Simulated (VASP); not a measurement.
# ZnAg (R-3m) in VASP: a series of runs, part 2 of 2

VASP 6.6.1. The steps go on from the part before.

## (5) Single point, PBEsol

The input, INCAR:

```
PREC = Accurate
ENCUT = 520
EDIFF = 1E-6
ISMEAR = 0
SIGMA = 0.15
LREAL = F
LASPH = T
NELM = 60
ALGO = Fast
ISIF = 2
LWAVE = F
LCHARG = F
GGA = PS
NBANDS = 18
```

The input, KPOINTS:

```
Automatic mesh
0
Gamma
  16 16 16
```

The input, POSCAR:

```
ZnAg
1.0
    3.1679036876      0.1979939805      0.1979939805
    0.1979939805      3.1679036876      0.1979939805
    0.1979939805      0.1979939805      3.1679036876
Zn Ag
1 1
Direct
    0.5000000000      0.5000000000      0.5000000000
    0.0000000000      0.0000000000      0.0000000000
```

Potentials or basis: VASP PAW PBE potentials, release 64 (Zn, Ag).

Launch:

```
cat potpaw_PBE.64/Zn/POTCAR potpaw_PBE.64/Ag/POTCAR > POTCAR
mpirun -np 1 vasp_std > vasp.out
```

OUTCAR:

```text
PREC = Accurate
   ENCUT = 520
   EDIFF = 1E-6
   ISMEAR = 0
   LREAL = F
   LASPH = T
   NELM = 60
   ISIF = 2
   GGA = PS

 ion  position               nearest neighbor table
   1  0.500  0.500  0.500-   2 2.63   2 2.63   2 2.63   2 2.63   2 2.63   2 2.63   2 3.09   2 3.09

   2  0.000  0.000  0.000-   1 2.63   1 2.63   1 2.63   1 2.63   1 2.63   1 2.63   1 3.09   1 3.09

  LATTYP: Found a trigonal (rhomboedric) cell.
 ALAT       =     3.1802542361
 COS(alpha) =     0.1279069768

[... 693 lines left out ...]

------------------------ aborting loop because EDIFF is reached ----------------------------------------

  FORCE on cell =-STRESS in cart. coord.  units (eV):
  Direction    XX          YY          ZZ          XY          YZ          ZX
  --------------------------------------------------------------------------------------
  -------------------------------------------------------------------------------------
  Total       -0.0686855     -0.0686855     -0.0686855     -0.7416537     -0.7416537     -0.7416537
  in kB       -3.5007808     -3.5007808     -3.5007808    -37.8007826    -37.8007826    -37.8007826
  external PRESSURE =      -3.5007808 kB  Pullay stress =       0.0000000 kB

 VOLUME and BASIS-vectors are now :
 -----------------------------------------------------------------------------
  energy-cutoff  :      520.00
  volume of cell :       31.43
      direct lattice vectors                 reciprocal lattice vectors
     3.167903688  0.197993980  0.197993980     0.318004430 -0.018706143 -0.018706143
     0.197993980  3.167903688  0.197993980    -0.018706143  0.318004430 -0.018706143
     0.197993980  0.197993980  3.167903688    -0.018706143 -0.018706143  0.318004430

 POSITION                                       TOTAL-FORCE (eV/Angst)
 -----------------------------------------------------------------------------------
      1.78195      1.78195      1.78195         0.000000      0.000000     -0.000000
      0.00000      0.00000      0.00000        -0.000000     -0.000000      0.000000
 -----------------------------------------------------------------------------------
    total drift:                               -0.000000      0.000000     -0.000000

  FREE ENERGIE OF THE ION-ELECTRON SYSTEM (eV)
  ---------------------------------------------------
  free  energy   TOTEN  =        -4.8390195541 eV

  energy  without entropy=       -4.8332511392  energy(sigma->0) =       -4.83613535
```

OSZICAR:

```text
N       E                     dE             d eps       ncg     rms          rms(c)
DAV:   1     0.126815071366E+03    0.12682E+03   -0.11412E+04 15462   0.164E+03
DAV:   2    -0.640590755228E+00   -0.12746E+03   -0.12198E+03 15178   0.308E+02
DAV:   3    -0.540977212917E+01   -0.47692E+01   -0.47394E+01 16570   0.669E+01
DAV:   4    -0.544598404211E+01   -0.36212E-01   -0.36202E-01 16710   0.521E+00
DAV:   5    -0.544635243235E+01   -0.36839E-03   -0.36838E-03 16226   0.541E-01    0.687E+00
RMM:   6    -0.487068857284E+01    0.57566E+00   -0.15678E+00 15439   0.116E+01    0.429E+00
RMM:   7    -0.484970632505E+01    0.20982E-01   -0.26426E-02 16859   0.170E+00    0.235E+00
RMM:   8    -0.483929677059E+01    0.10410E-01   -0.51298E-03 17001   0.650E-01    0.162E-01
RMM:   9    -0.483908218336E+01    0.21459E-03   -0.25506E-03 18165   0.603E-01    0.116E-01
RMM:  10    -0.483907736903E+01    0.48143E-05   -0.18092E-04 19952   0.126E-01    0.879E-02
RMM:  11    -0.483904103752E+01    0.36332E-04   -0.39778E-05 17653   0.611E-02    0.525E-02
RMM:  12    -0.483901907224E+01    0.21965E-04   -0.66470E-05 17329   0.905E-02    0.472E-03
RMM:  13    -0.483901955411E+01   -0.48187E-06   -0.38958E-06 13462   0.162E-02
   1 F= -.48390196E+01 E0= -.48361353E+01  d E =-.576841E-02
```

It took 92 s on 1 thread of Intel Xeon Platinum 8259CL at 2.50GHz (Skylake/Cascade Lake), shared host; peak memory 0.34 GiB.

Results:

* Free energy: -4.8390 eV
* Pressure: -0.4 GPa
* Band gap on the k mesh: zero (an odd number of electrons rules out a gap without spin polarisation)

Stress tensor (GPa, compression positive):
```
-0.35 -3.78 -3.78
-3.78 -0.35 -3.78
-3.78 -3.78 -0.35
```

Levels at points of the mesh, in eV from the Fermi level:
```
           k point  band 7  band 8  band 9  band 10  band 11  band 12  band 13  band 14  band 15  band 16
(0.00, 0.00, 0.00)   -5.42   -5.42   -4.50    -4.36    -4.36     5.16     5.16     6.11    10.65    11.27
(0.50, 0.00, 0.00)   -5.85   -5.30   -5.19    -5.06    -4.64    -2.68     9.82     9.85     9.94    10.19
(0.50, 0.50, 0.00)   -5.22   -4.60   -4.50    -4.09    -2.23    -0.88     0.72     3.15     8.58    13.85
(0.50, 0.50, 0.50)   -6.26   -6.26   -4.09    -4.09     0.18     2.35     4.29     5.00     5.00     5.56
```

Caveat: the PAW data sets were made with another functional, which shifts forces and pressure a little.

## (6) Single point, PBEsol

INCAR, as its differences from that of step 5:

```diff
@@ -7,3 +7,3 @@
 LASPH = T
-NELM = 60
+NELM = 80
 ALGO = Fast
```

The input, KPOINTS:

```
regular mesh
0
Gamma
  16 16 16
```

The input, POSCAR:

```
ZnAg
1.0
    3.2613781462      0.6170174871      0.6170174871
    0.6170174871      3.2613781462      0.6170174871
    0.6170174871      0.6170174871      3.2613781462
Zn Ag
1 1
Direct
    0.5000000000      0.5000000000      0.5000000000
    0.0000000000      0.0000000000      0.0000000000
```

Potentials or basis: VASP PAW PBE potentials, release 64 (Zn, Ag).

Launch:

```
cat potpaw_PBE.64/Zn/POTCAR potpaw_PBE.64/Ag/POTCAR > POTCAR
mpirun -np 1 vasp_std > vasp.out
```

Wall time 3.4 min (1 thread of Intel Xeon Platinum 8259CL at 2.50GHz (Skylake/Cascade Lake), shared host); peak memory 0.36 GiB.

Results (log left out):

```
Free energy            : -4.3076 eV
Pressure               : 10.3 GPa
Band gap on the k mesh : zero (an odd number of electrons rules out a gap without spin polarisation)
```

Stress tensor (GPa, compression positive):
```
10.31 -2.47 -2.47
-2.47 10.31 -2.47
-2.47 -2.47 10.31
```

Levels at points of the mesh, in eV from the Fermi level:
| k point | band 9 | band 10 | band 11 | band 12 | band 13 | band 14 |
| --- | --- | --- | --- | --- | --- | --- |
| (0.00, 0.00, 0.00) | -5.05 | -4.57 | -4.57 | 6.00 | 6.00 | 7.75 |
| (0.50, 0.00, 0.00) | -5.32 | -5.06 | -5.02 | -2.88 | 8.69 | 8.80 |
| (0.50, 0.50, 0.00) | -4.86 | -4.48 | -2.88 | -0.23 | 0.94 | 3.56 |
| (0.50, 0.50, 0.50) | -4.89 | -4.89 | -3.53 | -1.41 | 7.23 | 7.42 |

Caveat: the cell stands under pressure; the PAW data sets were made with another functional, which shifts forces and pressure a little.

## (7) The runs side by side

| cell | gap on the mesh (eV) | pressure (GPa) |
| --- | --- | --- |
| a = 3.245 Å, angles 75.7°, 2 atoms | none | 4.8 |
| a = 3.319 Å, angles 105.7°, 2 atoms | none | 70.0 |
| a = 3.174 Å, angles 95.9°, 2 atoms | none | 1.0 |
| a = 3.180 Å, angles 82.7°, 2 atoms | none | -0.4 |
| a = 3.376 Å, angles 67.3°, 2 atoms | none | 10.3 |

Alike in all rows: task single point; level PBEsol; potentials or basis VASP PAW PBE potentials, release 64 (Zn, Ag); no spin polarisation; k mesh 16 × 16 × 16; cutoff (eV) 520; smearing gaussian 0.15 eV.

Caveats: the PAW data sets were made with another functional, which shifts forces and pressure a little; the cell stands under pressure (at least some runs).

Total energies depend on the potentials used, so only differences within one code and one set of settings carry meaning.
